Germanium has the diamond structure, Fd-3m, with two atoms in the primitive cell, each bound covalently to four neighbours at roughly 2.5 Å. Of the six zone-centre modes, three are translations. The other three form one triply degenerate vibration, T2g, in which the two sublattices move against each other and strain every bond. It is the only first-order Raman line of the crystal, so the assignment leaves no choice.

The measured value comes from "Germanium Nanoparticles Prepared by Laser Ablation in Low Pressure Helium and Nitrogen Atmosphere for Biophotonic Applications" (2022, doi:10.3390/ma15155308). Micro-Raman spectra of the laser-ablated films show a peak at 298–299 cm⁻¹; I use the lower end. No error, calibration or sample temperature is given for it, so differences of one or two cm⁻¹ carry little weight. X-ray diffraction on particles ground from the film made with nitrogen confirms crystalline germanium. For this sample the peak widths give mean crystallite sizes of 30 to 40 nm, while electron microscopy shows crystals of 5–7 nm in an amorphous matrix. Its Raman spectrum also has a shoulder near 280 cm⁻¹, seen in samples made in pure helium too, which the paper ascribes to very small crystallites or amorphous germanium. It must not be taken for the crystal line merely because some computed values fall near it.

The handbook value for bulk germanium at room temperature is, as I recall it, 301 cm⁻¹. Confinement in the smallest crystals could account for a lowering of 2 to 3 cm⁻¹, but the peak stands at the same place in all four films although their crystallinity differs. Strain or heating by the laser remains possible, and this is conjecture.

A harmonic phonon calculation suits this quantity, since it needs only the curvature of the ground-state energy. LDA is expected to bind too tightly and give a small cell, PBE to give a large cell and a soft mode, and PBEsol to mend most of the cell error at the same cost. The meta-GGA r2SCAN should improve cell and force constants together, usually for a few times the effort. The results from the unnamed code and VASP 6.6.1 are these.

quantity               level            computed  measured  computed − measured  CPU time in min (processor)
T2g Raman mode (cm⁻¹)  LDA (unnamed code)     287.9     298       −10.1 (−3.4 %)       0.77 (Neoverse N1)
                       r2SCAN (unnamed code)  296.6               −1.4 (−0.5 %)        0.75 (Xeon)
                       LDA (VASP)       287.5               −10.5 (−3.5 %)       –
                       PBE (VASP)       273.4               −24.6 (−8.2 %)       –
                       PBEsol (VASP)    285.2               −12.8 (−4.3 %)       –
                       r2SCAN (VASP)    295.4               −2.6 (−0.9 %)        –

Each unnamed-code phonon run took less than a CPU minute, not counting the relaxation before it. The processors differ, so I draw no verdict on cost.

The r2SCAN run with the unnamed code is given here with its input, command and output.

Input file (input.yaml):

    crystal:
      lattice:
        - [0.0, 2.8372372263, 2.8372372263]
        - [2.8372372263, 0.0, 2.8372372263]
        - [2.8372372263, 2.8372372263, 0.0]
      atoms:
        - { symbol: Ge, position: [0.0, 0.0, 0.0] }
        - { symbol: Ge, position: [0.25, 0.25, 0.25] }
    scf:
      occupations: { method: gaussian, width: 0.01 }
    output: {}
    hamiltonian:
      xc: r2scan
    kpoints:
      mp_grid: { grid: [10, 10, 10] }
    phonons:
      method: dfpt
      eigenvectors: true
      rigid_motions: translations

Launched with:

    dft run input.yaml --threads 2 --pin off --max-ram 6144MiB --backend cpu --events-out ev --progress --plain --runs-dir out

What it prints ([...] marks what is left out):

    Engine: dft, x86_64-unknown-linux-gnu
    Pseudopotentials: kind: paw
    Pseudopotential: Ge, paw, valence charge 14, recommended cutoff 500 eV (meta_gga), Ge.paw
    [...]
    Crystal: 2 atoms, lattice volume = 45.679 Å³
    Basis set: ecut = 500 eV, 1211 PW (Γ), exchange–correlation on 160×160×160 points (125 copies of the dense FFT grid, shifted against one another)
    Bands: 18, of which v1, the nominal top of the filled ones, is band 14 counted from 1 (13 counted from 0)
    Symmetry: 48 space group operations
    k-points: 171 of 1000 (irreducible under 4 space group operations, time reversal used)
    [...]
    SCF iter   1: F=—  HF=-8605.802319 eV  |F-HF|=—  |Δ(HF+E_count)|=         —  Δρ=6.37e-3  dr2=5.80e-3  dr2_τ=4.38e-3  ethr=1.77e-3  ⟨swp⟩=6.0  Hψ=14373  notcnv=0
    [...]
    SCF iter   2: F=—  HF=-8605.811668 eV  |F-HF|=—  |Δ(HF+E_count)|=   9.35e-3  Δρ=1.39e-3  dr2=4.84e-4  dr2_τ=2.36e-5  ethr=2.07e-5  ⟨swp⟩=3.0  Hψ=8030  notcnv=0
    [...]
    SCF iter   7: F=—  HF=-8605.811714 eV  |F-HF|=—  |Δ(HF+E_count)|=  7.68e-10  Δρ=3.31e-7  dr2=3.18e-11  dr2_τ=2.42e-13  ethr=5.53e-12  ⟨swp⟩=2.0  Hψ=5472  notcnv=0
    SCF iter   8: F=-8605.811714 eV  HF=-8605.811714 eV  |F-HF|=1.82e-12  |Δ(HF+E_count)|=  1.82e-12  Δρ=2.38e-8  dr2=1.74e-13  dr2_τ=2.12e-15  ethr=1.00e-12  ⟨swp⟩=5.0  Hψ=11468  notcnv=0
    SCF 1 converged in 8 iterations: F = -8605.811714 eV  dr2 = 1.74e-13
    [...]
    SCF converged after 8 iterations
    Free energy (F): -8605.811714 eV
    [...]
    E sigma→0 (E₀):  -8605.811714 eV
    Fermi energy:    8.440119 eV
    [...]
    --- Phonons (Γ-DFPT): 1 representative perturbation + reference, on 171 of 1000 k-points (Σ response iterations 5) ---
      k mesh reduced under 4 symmetry operations, with k and −k counted as one. Each operation leaves every solved perturbation unchanged. A smaller set is not considered because the functional reads the kinetic-energy density
      ASR residual: 1.516e-5 → 0.000e0 eV/Å²; symmetrization residual: 2.439e-12 eV/Å²
    [...]
      Γ frequencies (cm⁻¹): 0.00 0.00 0.00 296.58 296.58 296.58
      non-analytic LO–TO correction: not included (Born effective charges unavailable; polar crystals: no LO–TO splitting at Γ)

It took 23 s of wall time (45 s of CPU time) on 2 threads of Intel Xeon at 2.30GHz, shared host; peak memory 1.6 GiB.

In the input, "xc: r2scan" sets the functional and "method: dfpt" asks for the linear response to a displacement of the atoms. The self-consistent cycle converged in 8 iterations. The three zero frequencies are no test, because the translations are imposed; the small ASR residual before correction is the better sign. The result is the triplet at 296.58 cm⁻¹. The missing LO–TO term does no harm, since two like atoms carry no Born charges in this structure.

Every computed value lies below the measured peak, and what the calculations omit makes the shortfall larger. They describe a static lattice, while anharmonicity and temperature typically lower an optical mode by 1 to 3 %, or about 3 to 9 cm⁻¹. A harmonic value should therefore lie above the measured one. The r2SCAN results, 1.4 and 2.6 cm⁻¹ below the film, are 4 to 6 cm⁻¹ below the recalled bulk value, and part of their closeness is luck.

The cell comes next. The recalled lattice constant of 5.66 Å corresponds closely to the 22.64 Å³ an atom typed into one LDA run. The relaxed PBE cell, 23.89 Å³, is 5.5 % larger. With a Grüneisen parameter near 1, that argues for a lowering of about 16 cm⁻¹, roughly two thirds of the PBE miss. For PBEsol, at 23.16 Å³, the same reasoning covers about half. The r2SCAN cells, 22.84 and 22.89 Å³, are only about 1 % too large, worth some 3 cm⁻¹. Against the film, and before any anharmonic shift is added, about 8 cm⁻¹ then remains for PBE and 6 cm⁻¹ for PBEsol. That difference is too small to rank the two, the more so as their settings differ: the PBEsol run used a cutoff of 350 eV, the minimal dataset and 12×12×12 points, the PBE run 600 eV, the recommended dataset and 14×14×14 points, and the smearing differs too. The PBEsol cell, and with it the share of the miss laid to the cell, may owe something to these lighter settings and not to the functional alone.

LDA does not fit this account. At the measured cell, with a 32×32×32 mesh, it is still 10.5 cm⁻¹ low, so geometry is not the cause. The other LDA run has a smaller cell, 22.21 Å³, which should stiffen the mode by about 2 %, yet it ends 10.1 cm⁻¹ low. From memory, LDA usually puts this mode near 300 cm⁻¹ or slightly above, so a fault in the settings has to be considered.

The gap is the first suspect. LDA nearly or wholly closes it in germanium, and partly filled states at the zone centre can soften the mode. A coarse mesh that contains this point gives it too much weight. But the run with 32×32×32 points is low as well, so a coarse mesh alone cannot explain the miss. The small-cell LDA run used 12×12×12 points and a smearing of 0.05 eV; the r2SCAN run with the unnamed code used 10×10×10 points and 0.01 eV. Their cutoffs, 420 and 500 eV, differ too, and both keep partial waves made with PBE. In the r2SCAN run the free energy and its zero-smearing limit agree to every printed digit, so partial filling played no visible part. Spin–orbit coupling, absent from both, would also rearrange the top of the valence band.

The largest open doubt is therefore how much of the 9 cm⁻¹ between the LDA and r2SCAN runs with the unnamed code comes from the functionals and how much from smearing, cutoff and datasets. At equal cells the difference should be larger still, since the smaller LDA cell stiffens the mode. The VASP runs with LDA and r2SCAN lie about 8 cm⁻¹ apart, but their cells, meshes and datasets differ, so they do not settle the question. Running both functionals at one fixed cell with the same mesh and cutoff, and then varying the smearing, would separate the functionals from the settings; the part of the datasets would stay open.
